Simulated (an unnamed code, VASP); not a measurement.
# Cross-check of Li4Ge2B between VASP and the unnamed code

Aim: how closely do two programs agree when they are given the same cell, functional and k mesh? The cell is taken from a series of runs on this material, whose earlier steps may have relaxed, scaled, displaced or heated it; both programs get it as it stands.

Method: plane waves, with VASP 6.6.1 beside it; single point at PBE, in the unnamed code.

## (1) Starting point

The cell holds 14 atoms: 4 Ge, 8 Li and 2 B. Cell: a = 4.460 Å, b = 4.460 Å, c = 26.283 Å, α = 90.0°, β = 90.0°, γ = 120.0°. It derives from Li4Ge2B. The (0 0 1) slab of Li4Ge2B, cut from the database cell (so at first; earlier steps may have moved the atoms). Vacuum lies along c.

As a file:

```xyz
14
Lattice="4.4603 0.0000 0.0000 -2.2302 3.8627 0.0000 0.0000 0.0000 26.2828" Properties=species:S:1:pos:R:3
Ge    0.0000    2.5752    7.5000
Ge    0.0000    2.5752   10.0739
Ge    0.0000    0.0000   13.5179
Ge    0.0000    0.0000   16.0835
Li    0.0000    0.0000    8.2270
Li    2.2302    1.2876    8.9091
Li    0.0000    0.0000   11.1508
Li    2.2302    1.2876   11.8531
Li    2.2302    1.2876   14.4891
Li    0.0000    2.5752   15.2286
Li    2.2302    1.2876   17.3945
Li    0.0000    2.5752   18.6366
B     0.0000    2.5752   12.6762
B     0.0000    0.0000   18.0826
```

## (2) VASP: single point, PBE

With cell and atoms fixed, the geometry can't cause a difference; cores, projectors, grids and the points listed under the comparison can.

Lines of VASP's logs that name or quote its potential files are left out.

The input, INCAR:

```
SYSTEM = Li4Ge2B
PREC = Accurate
ENCUT = 700
EDIFF = 1E-06
NELM = 100
ISMEAR = 1
SIGMA = 0.2
LREAL = .FALSE.
ALGO = Normal
GGA = PE
NBANDS = 57
LORBIT = 11
LWAVE = .FALSE.
LCHARG = .FALSE.
KPAR = 2
NCORE = 2
ISIF = 0
LDIPOL = .TRUE.
IDIPOL = 3
DIPOL = 0.5 0.5 0.5
LVHAR = .TRUE.
```

The input, POSCAR:

```
Li4Ge2B
1.0
    4.4603029800      0.0000000000      0.0000000000
   -2.2301514900      3.8627356900      0.0000000000
    0.0000000000      0.0000000000     26.2828040600
Ge Li B
4 8 2
Direct
    0.3333333300      0.6666666700      0.2853576800
    0.3333333300      0.6666666700      0.3832893600
    0.0000000000      0.0000000000      0.5143260400
    0.0000000000      0.0000000000      0.6119391000
    0.0000000000      0.0000000000      0.3130178600
    0.6666666700      0.3333333300      0.3389703400
    0.0000000000      0.0000000000      0.4242626800
    0.6666666700      0.3333333300      0.4509818800
    0.6666666700      0.3333333300      0.5512761100
    0.3333333300      0.6666666700      0.5794140700
    0.6666666700      0.3333333300      0.6618222400
    0.3333333300      0.6666666700      0.7090779700
    0.3333333300      0.6666666700      0.4823014300
    0.0000000000      0.0000000000      0.6880022600
```

The input, KPOINTS:

```
Automatic mesh
0
Gamma
5 5 1
0 0 0
```

Potentials, in the order of the species: Ge_d_GW, Li_sv_GW and B_GW (PBE family, release 64).

The run is started by

```bash
> mpirun -np 4 vasp_std
```

Numbers of over 12 decimals in the logs are rounded to 6 here.

What it wrote:

```text
[banner, memory and clock lines left out]
running    4 mpi-ranks, on    1 nodes
 distrk:  each k-point on    2 cores,    2 groups
 distr:  one band on    2 cores,    1 groups

 POSCAR found type information on POSCAR GeLiB
 POSCAR found :  3 types and      14 ions
 LDA part: xc-table for (Slater+PW92), standard interpolation
 POSCAR, INCAR and KPOINTS ok, starting setup
 FFT: planning ... GRIDC
 FFT: planning ... GRID_SOFT
 FFT: planning ... GRID
 WAVECAR not read
 entering main loop
       N       E                     dE             d eps       ncg     rms          rms(c)
DAV:   1     0.106178996461E+04    0.10618E+04   -0.49425E+04   761   0.327E+03
DAV:   2     0.185052033019E+03   -0.87674E+03   -0.85209E+03   586   0.105E+03
DAV:   3    -0.255162438941E+02   -0.21057E+03   -0.20724E+03   722   0.315E+02
DAV:   4    -0.568816557972E+02   -0.31365E+02   -0.31186E+02   964   0.139E+02
DAV:   5    -0.622570676293E+02   -0.53754E+01   -0.53740E+01   948   0.588E+01    0.280E+01
DAV:   6    -0.685997203228E+02   -0.63427E+01   -0.96152E+01  1004   0.543E+01    0.206E+01
DAV:   7    -0.984112053700E+02   -0.29811E+02   -0.32663E+02   929   0.414E+01    0.252E+01
DAV:   8    -0.599345976180E+02    0.38477E+02   -0.13924E+02   844   0.314E+01    0.839E+00
DAV:   9    -0.584854541222E+02    0.14491E+01   -0.29009E+01   860   0.155E+01    0.331E+00
DAV:  10    -0.585634842964E+02   -0.78030E-01   -0.26883E+00   868   0.665E+00    0.274E+00
DAV:  11    -0.585396083801E+02    0.23876E-01   -0.49571E-01   876   0.417E+00    0.215E+00
DAV:  12    -0.584070538475E+02    0.13255E+00   -0.13585E+00   772   0.480E+00    0.132E+00
DAV:  13    -0.583504321270E+02    0.56622E-01   -0.51407E-01   844   0.412E+00    0.621E-01
DAV:  14    -0.583318114648E+02    0.18621E-01   -0.97624E-02   732   0.241E+00    0.569E-01
[...]
DAV:  26    -0.583278278012E+02   -0.12384E-03   -0.18623E-05   772   0.301E-02    0.127E-02
DAV:  27    -0.583278549310E+02   -0.27130E-04   -0.40910E-06   571   0.113E-02    0.565E-03
DAV:  28    -0.583279481163E+02   -0.93185E-04   -0.14175E-05   516   0.161E-02    0.243E-03
DAV:  29    -0.583279535902E+02   -0.54739E-05   -0.85537E-07   548   0.105E-02    0.185E-03
DAV:  30    -0.583279643990E+02   -0.10809E-04   -0.10834E-06   467   0.156E-02    0.112E-03
DAV:  31    -0.583279684007E+02   -0.40017E-05   -0.53524E-07   516   0.418E-03    0.602E-04
DAV:  32    -0.583279699437E+02   -0.15430E-05   -0.30043E-07   475   0.622E-03    0.448E-04
DAV:  33    -0.583279701201E+02   -0.17640E-06   -0.67634E-08   468   0.265E-03
   1 F= -.58327970E+02 E0= -.58321198E+02  d E =-.203176E-01
```

From OUTCAR (step 2):

```text
ion  position               nearest neighbor table
   1  0.333  0.667  0.285-   2 2.57
   2  0.333  0.667  0.383-   1 2.57  13 2.60
   3  0.000  0.000  0.514-   7 2.37   4 2.57
   4  0.000  0.000  0.612-  14 2.00   3 2.57
   5  0.000  0.000  0.313-
   6  0.667  0.333  0.339-
   7  0.000  0.000  0.424-   3 2.37
   8  0.667  0.333  0.451-
   9  0.667  0.333  0.551-
  10  0.333  0.667  0.579-
  11  0.667  0.333  0.662-
  12  0.333  0.667  0.709-
  13  0.333  0.667  0.482-   2 2.60
  14  0.000  0.000  0.688-   4 2.00

  LATTYP: Found a hexagonal cell.
 ALAT       =     4.4603029800
 C/A-ratio  =     5.8926050938

 Subroutine GETGRP returns: Found  6 space group operations
 (whereof  6 operations were pure point group operations)

The static configuration has the point symmetry C_3v.

 Found      5 irreducible k-points:

   k-points           NKPTS =      5   k-points in BZ     NKDIM =      5   number of bands    NBANDS=     57

   dimension x,y,z NGX =    40 NGY =   40 NGZ =  240
   dimension x,y,z NGXF=    80 NGYF=   80 NGZF=  480

   ENCUT  =  700.0 eV  51.45 Ry    7.17 a.u.   9.62  9.62 56.70*2*pi/ulx,y,z

   NELECT =      86.0000    total number of electrons

 k-points in reciprocal lattice and weights: Automatic mesh
   0.00000000  0.00000000  0.00000000       0.040
   0.20000000  0.00000000  0.00000000       0.240
   0.40000000  0.00000000  0.00000000       0.240
   0.20000000  0.20000000  0.00000000       0.240
   0.40000000  0.20000000  0.00000000       0.240

 dipolmoment           0.000000      0.000000     -0.072152 electrons x Angstroem

 average (electrostatic) potential at core
       1 -35.2454       2 -35.2257       3 -35.7255       4 -35.2324       5 -43.0416
       6 -42.9370       7 -43.4165       8 -43.5495       9 -43.6419      10 -43.4804
      11 -42.9580      12 -43.5278      13 -34.9808      14 -33.9698

 E-fermi :  -0.9541

 k-point     1 :       0.0000    0.0000    0.0000
  band No.  band energies     occupation
    ...
     38      -2.4042      2.00000
     39      -1.6332      2.00002
     40      -1.6332      2.00002
     41      -1.0432      1.67762
     42      -1.0432      1.67761
     43      -0.7319     -0.06628
     44      -0.1992     -0.00000
     45      -0.1992     -0.00000
     46       0.4246     -0.00000
     47       1.1104     -0.00000
    ...

 k-point     2 :       0.2000    0.0000    0.0000
  band No.  band energies     occupation
    ...
     38      -2.7328      2.00000
     39      -2.5380      2.00000
     40      -2.0452      2.00000
     41      -1.5246      2.00042
     42      -1.4057      2.00637
     43      -0.6975     -0.06995
     44      -0.3855     -0.00044
     45       0.0313     -0.00000
     46       0.0876     -0.00000
     47       0.8894     -0.00000
    ...

 k-point     3 :       0.4000    0.0000    0.0000
  band No.  band energies     occupation
    ...
     40      -2.5722      2.00000
     41      -2.0584      2.00000
     42      -2.0172      2.00000
     43      -1.5323      2.00034
     44      -1.0009      1.38458
     45      -0.3278     -0.00009
     46      -0.0712     -0.00000
     47       0.4771     -0.00000
     48       0.5505     -0.00000
     49       1.1628     -0.00000
    ...

  energy-cutoff  :      700.00
  volume of cell :      452.83
      direct lattice vectors                 reciprocal lattice vectors
     4.460302980  0.000000000  0.000000000     0.224200016  0.129441940  0.000000000
    -2.230151490  3.862735690  0.000000000     0.000000000  0.258883879  0.000000000
     0.000000000  0.000000000 26.282804060     0.000000000  0.000000000  0.038047691

 POSITION                                       TOTAL-FORCE (eV/Angst)
 -----------------------------------------------------------------------------------
     -0.00000      2.57516      7.50000         0.000000     -0.000000      0.765107
     -0.00000      2.57516     10.07392        -0.000000     -0.000000      0.324939
      0.00000      0.00000     13.51793        -0.000000     -0.000000      0.052091
      0.00000      0.00000     16.08348        -0.000000     -0.000000      0.105684
      0.00000      0.00000      8.22699        -0.000000     -0.000000      0.034029
      2.23015      1.28758      8.90909         0.000000      0.000000      0.014130
      0.00000      0.00000     11.15081        -0.000000     -0.000000     -0.783401
      2.23015      1.28758     11.85307        -0.000000      0.000000     -0.023059
      2.23015      1.28758     14.48908        -0.000000     -0.000000      0.025036
     -0.00000      2.57516     15.22863         0.000000     -0.000000      0.026347
      2.23015      1.28758     17.39454        -0.000000      0.000000     -0.010533
     -0.00000      2.57516     18.63656        -0.000000     -0.000000     -0.006120
     -0.00000      2.57516     12.67623         0.000000     -0.000000     -0.369301
      0.00000      0.00000     18.08263        -0.000000     -0.000000     -0.154951
 -----------------------------------------------------------------------------------
    total drift:                                0.000017     -0.000010      0.001513

  FREE ENERGIE OF THE ION-ELECTRON SYSTEM (eV)
  ---------------------------------------------------
  free  energy   TOTEN  =       -58.3279701201 eV

  energy  without entropy=      -58.3076525339  energy(sigma->0) =      -58.32119759

 vacuum level on the upper side and lower side of the slab         2.625         3.382

 total charge
# of ion       s       p       d       tot
------------------------------------------
    1        1.225   0.960   9.967  12.152
    2        1.122   1.095   9.973  12.190
    3        1.206   1.007   9.990  12.203
    4        1.127   1.220   9.989  12.336
    5        2.000   0.051   0.000   2.051
    6        1.995   0.053   0.000   2.049
    7        2.001   0.056   0.001   2.058
    8        1.995   0.044   0.000   2.040
    9        2.001   0.049   0.000   2.050
   10        1.997   0.051   0.001   2.049
   11        1.993   0.045   0.000   2.038
   12        1.992   0.029   0.000   2.021
   13        0.763   0.654   0.000   1.417
   14        0.746   0.773   0.000   1.520
--------------------------------------------------
tot         22.164   6.088  39.921  68.174

[... 2 further parts left out ...]
```

(Continued in part 2 of 2.)

[Lines on the potential files, build, host, timing and source positions are cut from VASP's logs without a mark.]

[Logs are printed without paths, hosts, clocks, repeated set-up lines and the standing remarks that a program may print on its own settings, such as how far it seeks lower states.]

[Hosts, paths, dates, database ids (printed as entryN), source tags and the programs' standing remarks are cut or masked in the printed files.]
